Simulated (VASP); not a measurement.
**Energy against moment in Dysprosium**

Aim: the energy of Dysprosium as a function of its total moment. The start is a cell from a database of measured crystal structures.

Main program and level: VASP 6.6.1; PBE, spin-polarised from a ferromagnetic start; plane waves and PAW (Dy), in the first sound run; inputs show where later runs differ.

## (1) Starting point

It takes space group P6_3/mmc (No. 194, hexagonal). Conventional cell: a = 3.590 Å, b = 3.590 Å, c = 5.647 Å, α = 90.00°, β = 90.00°, γ = 120.00°. Dy has 12 Dy at 3.50 to 3.59 Å nearest.

## (2) Free moment

The unconstrained run gives the moment and the energy to count from.

The input, INCAR:

```
SYSTEM = Dy
PREC = Accurate
ENCUT = 410
EDIFF = 1E-06
NELM = 150
ISMEAR = 1
SIGMA = 0.05
LREAL = .FALSE.
ALGO = Normal
GGA = PE
NBANDS = 31
ISPIN = 2
MAGMOM = 5 5
LASPH = .TRUE.
LMAXMIX = 6
AMIX = 0.2
BMIX = 1E-04
AMIX_MAG = 0.8
BMIX_MAG = 1E-04
LORBIT = 11
LWAVE = .FALSE.
LCHARG = .FALSE.
NEDOS = 1500
```

The input, POSCAR:

```
Dy
1.0
    3.5903000000      0.0000000000      0.0000000000
   -1.7951500000      3.1092910072      0.0000000000
    0.0000000000      0.0000000000      5.6475000000
Dy
2
Direct
    0.6666666667      0.3333333333      0.7500000000
    0.3333333333      0.6666666667      0.2500000000
```

The input, KPOINTS:

```
Automatic mesh
0
Gamma
8 8 5
0 0 0
```

The projector-augmented-wave data sets are Dy (PBE family, release 64).

On the command line:

```
$ mpirun -np 1 vasp_std
```

What it wrote:

```text
[banner, memory and clock lines left out]
running    1 mpi-ranks, on    1 nodes
 distrk:  each k-point on    1 cores,    1 groups
 distr:  one band on    1 cores,    1 groups

 POSCAR found type information on POSCAR Dy
 POSCAR found :  1 types and       2 ions
 LDA part: xc-table for (Slater+PW92), standard interpolation
 POSCAR, INCAR and KPOINTS ok, starting setup
 FFT: planning ... GRIDC
 FFT: planning ... GRID_SOFT
 FFT: planning ... GRID
 WAVECAR not read
 entering main loop
       N       E                     dE             d eps       ncg     rms          rms(c)
DAV:   1     0.239659248241E+03    0.23966E+03   -0.11652E+04  5322   0.524E+03
DAV:   2     0.342519693215E+02   -0.20541E+03   -0.18909E+03  5034   0.436E+02
DAV:   3    -0.604319283295E+01   -0.40295E+02   -0.37526E+02  5954   0.140E+02
DAV:   4    -0.130668834969E+02   -0.70237E+01   -0.68669E+01  7341   0.507E+01
DAV:   5    -0.138649779905E+02   -0.79809E+00   -0.79194E+00  7128   0.171E+01    0.343E+01
DAV:   6    -0.214235526470E+02   -0.75586E+01   -0.45376E+01  4841   0.156E+02    0.804E+01
DAV:   7    -0.152100990203E+02    0.62135E+01   -0.11770E+01  4868   0.373E+01    0.341E+01
DAV:   8    -0.157202502904E+02   -0.51015E+00   -0.13497E+00  7337   0.245E+01    0.154E+01
DAV:   9    -0.156595591729E+02    0.60691E-01   -0.32245E-01  7200   0.101E+01    0.101E+01
DAV:  10    -0.156551499607E+02    0.44092E-02   -0.63728E-02  6952   0.448E+00    0.430E+00
DAV:  11    -0.156604381209E+02   -0.52882E-02   -0.22606E-02  6928   0.302E+00    0.295E+00
DAV:  12    -0.156745089986E+02   -0.14071E-01   -0.71217E-02  5984   0.717E+00    0.438E+00
DAV:  13    -0.156650749725E+02    0.94340E-02   -0.11945E-02  6408   0.262E+00    0.290E+00
DAV:  14    -0.156623816619E+02    0.26933E-02   -0.46386E-03  6240   0.149E+00    0.149E+00
DAV:  15    -0.156628392661E+02   -0.45760E-03   -0.17539E-03  6825   0.650E-01    0.763E-01
DAV:  16    -0.156643883167E+02   -0.15491E-02   -0.93520E-04  6568   0.719E-01    0.953E-01
DAV:  17    -0.156642739447E+02    0.11437E-03   -0.27868E-04  6545   0.293E-01    0.638E-01
DAV:  18    -0.156644476355E+02   -0.17369E-03   -0.25074E-04  6096   0.271E-01    0.469E-01
DAV:  19    -0.156645187049E+02   -0.71069E-04   -0.32786E-04  6257   0.334E-01    0.299E-01
DAV:  20    -0.156645948423E+02   -0.76137E-04   -0.37691E-04  6273   0.346E-01    0.101E-01
DAV:  21    -0.156646091301E+02   -0.14288E-04   -0.11534E-04  7250   0.112E-01    0.109E-01
DAV:  22    -0.156646096335E+02   -0.50345E-06   -0.20488E-05  5552   0.240E-02    0.809E-02
DAV:  23    -0.156646117745E+02   -0.21409E-05   -0.13147E-06  3715   0.221E-02    0.698E-02
DAV:  24    -0.156646094136E+02    0.23609E-05   -0.18268E-05  5878   0.976E-02    0.464E-02
DAV:  25    -0.156646112807E+02   -0.18671E-05   -0.83298E-06  4746   0.656E-02    0.417E-02
DAV:  26    -0.156646101997E+02    0.10810E-05   -0.57129E-07  3057   0.184E-02    0.230E-02
DAV:  27    -0.156646101809E+02    0.18824E-07   -0.40853E-07  3001   0.124E-02
   1 F= -.15664610E+02 E0= -.15664409E+02  d E =-.604993E-03  mag=     9.5739
```

Run time: 71 s. Hardware: 1 MPI rank of Intel Xeon 6975P-C (Granite Rapids), shared host; peak memory 0.22 GiB.

Lines that name or quote the potential files are left out of all logs, and their timing lines are given in words.

OUTCAR, selected parts (step 2):

```text
ion  position               nearest neighbor table
   1  0.667  0.333  0.750-   2 3.50   2 3.50   2 3.50   2 3.50   2 3.50   2 3.50
   2  0.333  0.667  0.250-   1 3.50   1 3.50   1 3.50   1 3.50   1 3.50   1 3.50

  LATTYP: Found a hexagonal cell.
 ALAT       =     3.5903000000
 C/A-ratio  =     1.5729883297

 Subroutine GETGRP returns: Found 24 space group operations
 (whereof 12 operations were pure point group operations)

The static configuration has the point symmetry D_3d.
 The point group associated with its full space group is D_6h.

 Found     30 irreducible k-points:

   k-points           NKPTS =     30   k-points in BZ     NKDIM =     30   number of bands    NBANDS=     31

   dimension x,y,z NGX =    24 NGY =   24 NGZ =   40
   dimension x,y,z NGXF=    48 NGYF=   48 NGZF=   80

   ENCUT  =  410.0 eV  30.13 Ry    5.49 a.u.   5.93  5.93  9.32*2*pi/ulx,y,z

   NELECT =      40.0000    total number of electrons

 k-points in reciprocal lattice and weights: Automatic mesh
   0.00000000  0.00000000  0.00000000       0.003
   0.12500000  0.00000000  0.00000000       0.019
   0.25000000  0.00000000  0.00000000       0.019
   0.37500000  0.00000000  0.00000000       0.019
   0.50000000  0.00000000  0.00000000       0.009
   0.12500000  0.12500000  0.00000000       0.019
   0.25000000  0.12500000  0.00000000       0.038
   0.37500000  0.12500000  0.00000000       0.038
   0.25000000  0.25000000  0.00000000       0.019
[...]
0.25000000  0.25000000  0.40000000       0.038
   0.37500000  0.25000000  0.40000000       0.038

 average (electrostatic) potential at core
       1 -39.6556       2 -39.6556

 E-fermi :   2.7814

 spin component 1
 k-point     1 :       0.0000    0.0000    0.0000
  band No.  band energies     occupation
    ...
     20      -0.1762      1.00000
     21      -0.0665      1.00000
     22       0.0932      1.00000
     23       0.1049      1.00000
     24       0.6941      1.00000
     25       4.0289      0.00000
     26       4.7940      0.00000
     27       4.7940      0.00000
     28       5.1215      0.00000
     29       5.5124      0.00000
    ...

 k-point     2 :       0.1250    0.0000    0.0000
  band No.  band energies     occupation
    ...
     20      -0.1671      1.00000
     21      -0.0617      1.00000
     22       0.1166      1.00000
     23       0.1199      1.00000
     24       1.0457      1.00000
     25       3.6202     -0.00000
     26       4.1095      0.00000
     27       5.1101      0.00000
     28       5.1669      0.00000
     29       5.5023      0.00000
    ...

 k-point     3 :       0.2500    0.0000    0.0000
  band No.  band energies     occupation
    ...
     20      -0.1419      1.00000
     21      -0.0503      1.00000
     22       0.1527      1.00000
     23       0.1671      1.00000
     24       1.7632      1.00000
     25       2.7925      0.31805
     26       3.3238     -0.00000
     27       4.5320      0.00000
     28       4.9231      0.00000
     29       4.9865      0.00000
    ...

 k-point     4 :       0.3750    0.0000    0.0000
  band No.  band energies     occupation
    ...
     21       0.1541      1.00000
     22       0.2165      1.00000
     23       0.2846      1.00000
     24       1.7639      1.00000
     25       2.1134      1.00000
     26       3.0112     -0.00000
     27       4.5277      0.00000
     28       4.5279      0.00000
     29       4.8265      0.00000
     30       7.7542      0.00000
    ...

 k-point     5 :       0.5000    0.0000    0.0000
  band No.  band energies     occupation
    ...
     21       0.2297      1.00000
     22       0.2370      1.00000
     23       0.9210      1.00000
     24       1.4901      1.00000
     25       1.8606      1.00000
     26       2.9017     -0.00174
     27       4.3615      0.00000
     28       4.3883      0.00000
     29       5.2223      0.00000
     30       8.8029      0.00000
    ...

 k-point     6 :       0.1250    0.1250    0.0000
  band No.  band energies     occupation
    ...
     20      -0.1499      1.00000
     21      -0.0536      1.00000
     22       0.1414      1.00000
     23       0.1531      1.00000
     24       1.6409      1.00000
     25       3.0411     -0.00000
     26       3.4334     -0.00000
     27       4.6493      0.00000
     28       4.8269      0.00000
     29       5.3677      0.00000
    ...

  Total        0.1642529      0.1642529      0.8964426      0.0000000      0.0000000     -0.0000000
  in kB        4.1742197      4.1742197     22.7816252      0.0000000      0.0000000     -0.0000000
  external PRESSURE =      10.3766882 kB  Pullay stress =       0.0000000 kB

  energy-cutoff  :      410.00
  volume of cell :       63.04
      direct lattice vectors                 reciprocal lattice vectors
     3.590300000  0.000000000  0.000000000     0.278528257  0.160808364  0.000000000
    -1.795150000  3.109291007  0.000000000     0.000000000  0.321616728  0.000000000
     0.000000000  0.000000000  5.647500000     0.000000000  0.000000000  0.177069500

 POSITION                                       TOTAL-FORCE (eV/Angst)
 -----------------------------------------------------------------------------------
      1.79515      1.03643      4.23562         0.000000     -0.000000      0.000000
     -0.00000      2.07286      1.41187        -0.000000      0.000000      0.000000
 -----------------------------------------------------------------------------------
    total drift:                               -0.000000      0.000000     -0.000000

  FREE ENERGIE OF THE ION-ELECTRON SYSTEM (eV)
  ---------------------------------------------------
  free  energy   TOTEN  =       -15.6646101809 eV

  energy  without entropy=      -15.6640051882  energy(sigma->0) =      -15.66440852

 total charge
# of ion       s       p       d       f       tot
--------------------------------------------------
    1        2.167   5.802   0.530   9.265  17.764
    2        2.167   5.802   0.530   9.265  17.764
--------------------------------------------------
tot          4.333  11.605   1.059  18.531  35.528

 magnetization (x)
# of ion       s       p       d       f       tot
--------------------------------------------------
    1        0.009  -0.047   0.074   4.586   4.623
    2        0.009  -0.047   0.074   4.586   4.623
--------------------------------------------------
tot          0.018  -0.093   0.148   9.172   9.246

[... 6 further parts left out ...]
```

The magnetic state follows from one typed start and may not be the lowest. The k-mesh is coarse for a metal.

This step gave:

```
electronic cycles                                 : 27
electrons                                         : 40
free energy (TOTEN)                               : -15.66 eV
energy at zero smearing                           : -15.66 eV
Fermi energy                                      : 2.781 eV
moment of the cell, from the last line of the log : 9.574 μB
metallic                                          : yes
DOS at the Fermi level                            : 14.60 states/eV/cell
```

Spin moment in the PAW sphere by atom:

| atom | spin moment in the PAW sphere (μB) |
| --- | --- |
| Dy1 | 4.62 |
| Dy2 | 4.62 |

The density of states has structure finer than the step of the table below, so its rows give means over 1 eV, whole bins alone (the curve runs from -12.0 to 7.89 eV). Peaks (eV: height): total up -3.8: 38.9, -3.5: 39.9, -2.9: 18.1, -2.6: 15.8; total down -0.6: 12.3, 0.1: 18.4, 0.6: 23.9, 1.0: 14.8; Dy d up 0.0: 1.25, 1.3: 1.78, 2.1: 1.36, 5.3: 1.18; Dy d down 2.0: 1.30, 2.6: 1.58, 3.4: 1.00, 6.1: 1.51; Dy f up -3.8: 38.0, -3.5: 39.1, -2.9: 17.1, -2.6: 15.4.

Means over bins of 0.080 eV. Density of states against energy, zero at the Fermi level; means over each step; values in states/eV/cell:

| energy (eV) | total up | total down | Dy d up | Dy d down | Dy f up | Dy f down |
| --- | --- | --- | --- | --- | --- | --- |
| -6 | 0 | 0 | 0 | 0 | 0 | 0 |
| -5 | 0.0430 | 0.00577 | 3.1e-5 | 0 | 0 | 0 |
| -4 | 6.89 | 0.0941 | 0.00615 | 2.4e-4 | 6.62 | 0 |
| -3 | 7.37 | 0.218 | 0.0203 | 0.00431 | 6.99 | 8.4e-5 |
| -2 | 0.953 | 0.543 | 0.106 | 0.0586 | 0.277 | 0.00335 |
| -1 | 0.948 | 2.72 | 0.261 | 0.268 | 0.0120 | 1.54 |
| 0 | 1.49 | 7.52 | 0.473 | 0.282 | 0.0221 | 6.48 |
| 1 | 1.34 | 6.93 | 0.519 | 0.415 | 0.0203 | 5.60 |
| 2 | 1.72 | 1.70 | 0.793 | 0.654 | 0.0171 | 0.108 |
| 3 | 0.789 | 1.45 | 0.436 | 0.716 | 0.00883 | 0.0631 |
| 4 | 0.540 | 0.595 | 0.329 | 0.338 | 0.00719 | 0.0250 |
| 5 | 0.917 | 0.506 | 0.576 | 0.313 | 0.0132 | 0.0159 |
| 6 | 0.0963 | 0.712 | 0.0688 | 0.440 | 6.4e-4 | 0.0200 |
| 7 | 0.00225 | 0.0587 | 0.00170 | 0.0387 | 0 | 9.2e-4 |

## (3) Fixed spin moment, fixed moment 0

This step: PBE, zero-moment start; plane waves and PAW (Dy) (VASP 6.6.1).

NUPDOWN fixes the difference of up and down electrons.

Changes to INCAR since step 2:

```diff
@@ -12,3 +12,3 @@
 ISPIN = 2
-MAGMOM = 5 5
+MAGMOM = 0 0
 LASPH = .TRUE.
@@ -22,2 +22,2 @@
 LCHARG = .FALSE.
-NEDOS = 1500
+NUPDOWN = 0
```

POSCAR is that of step 2.

KPOINTS is that of step 2.

On the command line:

```
$ mpirun -np 1 vasp_std
```

What it wrote:

```text
[... set-up lines as in an earlier step ...]
 entering main loop
       N       E                     dE             d eps       ncg     rms          rms(c)
DAV:   1     0.238972660950E+03    0.23897E+03   -0.11691E+04  5297   0.524E+03
DAV:   2     0.368445874976E+02   -0.20213E+03   -0.18914E+03  5103   0.427E+02
DAV:   3    -0.766049822921E+00   -0.37611E+02   -0.36224E+02  6030   0.136E+02
DAV:   4    -0.713040354626E+01   -0.63644E+01   -0.61461E+01  7221   0.480E+01
DAV:   5    -0.788907096044E+01   -0.75867E+00   -0.71721E+00  7120   0.164E+01    0.998E+00
DAV:   6    -0.805425622922E+01   -0.16519E+00   -0.11060E+00  7104   0.146E+01    0.728E+00
DAV:   7    -0.837526777752E+01   -0.32101E+00   -0.33151E+00  6176   0.272E+01    0.131E+01
DAV:   8    -0.805596864269E+01    0.31930E+00   -0.20588E+00  6840   0.129E+01    0.814E+00
DAV:   9    -0.807707954381E+01   -0.21111E-01   -0.97219E-01  6336   0.142E+01    0.684E+00
DAV:  10    -0.851249226713E+01   -0.43541E+00   -0.46801E+00  6224   0.188E+01    0.390E+00
DAV:  11    -0.924174977744E+01   -0.72926E+00   -0.11475E+00  6712   0.171E+01    0.439E+00
DAV:  12    -0.933590126726E+01   -0.94151E-01   -0.11311E-01  6992   0.599E+00    0.387E+00
DAV:  13    -0.956059284970E+01   -0.22469E+00   -0.12808E-01  6528   0.611E+00    0.343E+00
DAV:  14    -0.967678556619E+01   -0.11619E+00   -0.16458E-01  6992   0.640E+00    0.292E+00
DAV:  15    -0.961409752603E+01    0.62688E-01   -0.15333E-01  6088   0.827E+00    0.268E+00
DAV:  16    -0.962870834090E+01   -0.14611E-01   -0.97927E-03  7112   0.144E+00    0.261E+00
DAV:  17    -0.971790893303E+01   -0.89201E-01   -0.63895E-03  6848   0.178E+00    0.250E+00
DAV:  18    -0.993937386145E+01   -0.22146E+00   -0.68120E-02  6053   0.719E+00    0.199E+00
DAV:  19    -0.100439264935E+02   -0.10455E+00   -0.28431E-02  6666   0.436E+00    0.164E+00
DAV:  20    -0.100455347231E+02   -0.16082E-02   -0.13422E-02  7082   0.121E+00    0.158E+00
DAV:  21    -0.100503629875E+02   -0.48283E-02   -0.33241E-03  7113   0.593E-01    0.152E+00
DAV:  22    -0.100557704966E+02   -0.54075E-02   -0.51049E-04  7080   0.320E-01    0.150E+00
DAV:  23    -0.100561927396E+02   -0.42224E-03   -0.82028E-04  6817   0.380E-01    0.152E+00
DAV:  24    -0.100563878944E+02   -0.19515E-03   -0.17956E-04  6720   0.200E-01    0.152E+00
DAV:  25    -0.100482611717E+02    0.81267E-02   -0.58169E-03  5783   0.103E+00    0.153E+00
DAV:  26    -0.100678457182E+02   -0.19585E-01   -0.58960E-02  5666   0.397E+00    0.148E+00
DAV:  27    -0.100215426621E+02    0.46303E-01   -0.17623E-01  5896   0.738E+00    0.161E+00
DAV:  28    -0.999954097496E+01    0.22002E-01   -0.17059E-02  6755   0.187E+00    0.165E+00
DAV:  29    -0.100151774923E+02   -0.15637E-01   -0.86145E-03  6647   0.116E+00    0.169E+00
DAV:  30    -0.997874928662E+01    0.36428E-01   -0.11717E-02  6135   0.168E+00    0.174E+00
[...]
DAV:  68    -0.102738968121E+02   -0.35678E-04   -0.54707E-05  5554   0.976E-02    0.209E-01
DAV:  69    -0.102739945435E+02   -0.97731E-04   -0.24215E-04  6410   0.221E-01    0.189E-01
DAV:  70    -0.102740144886E+02   -0.19945E-04   -0.16987E-04  5997   0.272E-01    0.192E-01
DAV:  71    -0.102740137987E+02    0.68986E-06   -0.22514E-04  6427   0.219E-01    0.216E-01
DAV:  72    -0.102740659029E+02   -0.52104E-04   -0.24531E-04  6746   0.212E-01    0.192E-01
DAV:  73    -0.102741165043E+02   -0.50601E-04   -0.22784E-04  6132   0.178E-01    0.125E-01
DAV:  74    -0.102741273924E+02   -0.10888E-04   -0.62434E-05  6384   0.120E-01    0.923E-02
DAV:  75    -0.102741367963E+02   -0.94039E-05   -0.23573E-05  5727   0.902E-02    0.725E-02
DAV:  76    -0.102741214908E+02    0.15306E-04   -0.19853E-04  6454   0.238E-01    0.711E-02
DAV:  77    -0.102741364344E+02   -0.14944E-04   -0.12078E-04  5845   0.157E-01    0.522E-02
DAV:  78    -0.102741353507E+02    0.10837E-05   -0.83297E-06  4983   0.796E-02    0.443E-02
DAV:  79    -0.102741348576E+02    0.49307E-06   -0.70756E-06  4189   0.724E-02
   1 F= -.10274135E+02 E0= -.10273084E+02  d E =-.315248E-02  mag=    -0.0000
```

Run time: 3.5 min. Hardware: 1 MPI rank; peak memory 0.23 GiB.

OUTCAR, selected parts (step 3):

```text
 Found     30 irreducible k-points:

   NELECT =      40.0000    total number of electrons

 E-fermi :   2.4294

 spin component 1
 k-point     1 :       0.0000    0.0000    0.0000
  band No.  band energies     occupation
    ...
     16       1.7961      1.00000
     17       2.4636      1.00000
     18       2.5464      1.00000
     19       2.8305      0.54750
     20       2.8305      0.54737
     21       2.8780     -0.01022
     22       2.8780     -0.01025
     23       3.1442     -0.00000
     24       3.1925     -0.00000
     25       4.2632      0.00000
    ...

 k-point     2 :       0.1250    0.0000    0.0000
  band No.  band energies     occupation
    ...
     15       1.7777      1.00000
     16       1.8031      1.00000
     17       2.4476      1.00000
     18       2.5659      1.00000
     19       2.7891      1.00880
     20       2.8456      0.29954
     21       2.8617      0.09486
     22       2.8857     -0.02935
     23       3.1546     -0.00000
     24       3.1774     -0.00000
    ...

 k-point     3 :       0.2500    0.0000    0.0000
  band No.  band energies     occupation
    ...
     16       1.8490      1.00000
     17       2.4198      1.00000
     18       2.5723      1.00000
     19       2.6593      1.00000
     20       2.8284      0.58269
     21       2.8870     -0.03114
     22       2.9071     -0.02878
     23       3.0109     -0.00000
     24       3.2240     -0.00000
     25       3.5091     -0.00000
    ...

 k-point     4 :       0.3750    0.0000    0.0000
  band No.  band energies     occupation
    ...
     16       1.8243      1.00000
     17       2.1081      1.00000
     18       2.5063      1.00000
     19       2.7315      1.00710
     20       2.8064      0.89104
     21       2.8785     -0.01182
     22       2.9172     -0.01956
     23       2.9547     -0.00159
     24       3.2273     -0.00000
     25       3.3035     -0.00000
    ...

  Total        0.3458592      0.3458592      1.1201888      0.0000000      0.0000000     -0.0000000
  in kB        8.7894467      8.7894467     28.4677712      0.0000000      0.0000000     -0.0000000
  external PRESSURE =      15.3488882 kB  Pullay stress =       0.0000000 kB

 POSITION                                       TOTAL-FORCE (eV/Angst)
 -----------------------------------------------------------------------------------
      1.79515      1.03643      4.23562         0.000000      0.000000      0.000000
     -0.00000      2.07286      1.41187        -0.000000     -0.000000      0.000000
 -----------------------------------------------------------------------------------
    total drift:                               -0.000000      0.000000     -0.000000

  FREE ENERGIE OF THE ION-ELECTRON SYSTEM (eV)
  ---------------------------------------------------
  free  energy   TOTEN  =       -10.2741348576 eV

  energy  without entropy=      -10.2709823800  energy(sigma->0) =      -10.27308403

 total charge
# of ion       s       p       d       f       tot
--------------------------------------------------
    1        2.160   5.804   0.447   9.450  17.861
    2        2.160   5.804   0.447   9.450  17.861
--------------------------------------------------
tot          4.319  11.607   0.895  18.901  35.722

 magnetization (x)
# of ion       s       p       d       f       tot
--------------------------------------------------
    1        0.003   0.046   0.170  -0.611  -0.391
    2        0.003   0.046   0.170  -0.611  -0.391
--------------------------------------------------
tot          0.007   0.093   0.340  -1.222  -0.783

[... 9 parts as in an earlier step ...]

[... 9 further parts left out ...]
```

This run allows spin, but its moments start at zero, where symmetry between the spins tends to hold them, although Dy can carry a moment.

This step gave:

| Quantity | Value |
| --- | --- |
| electronic cycles | 79 |
| free energy (TOTEN) | -10.27 eV |
| energy at zero smearing | -10.27 eV |

Spin moment in the PAW sphere by atom:

| atom | spin moment in the PAW sphere (μB) |
| --- | --- |
| Dy1 | -0.391 |
| Dy2 | -0.391 |

Energy at zero smearing: -10.27308 eV.

(Continued in part 2 of 3.)

[Lines on the potential files, build, host, timing and source positions are cut from VASP's logs without a mark.]

[Logs are printed without paths, hosts, clocks, repeated set-up lines and the standing remarks that a program may print on its own settings, such as how far it seeks lower states.]

[Hosts, paths, dates, database ids (printed as entryN), source tags and the programs' standing remarks are cut or masked in the printed files.]

[Runs that stopped without an error message from VASP are left out.]

[In band tables of VASP the shares of atoms and orbitals are scaled to a sum of 1 inside the atoms' spheres.]
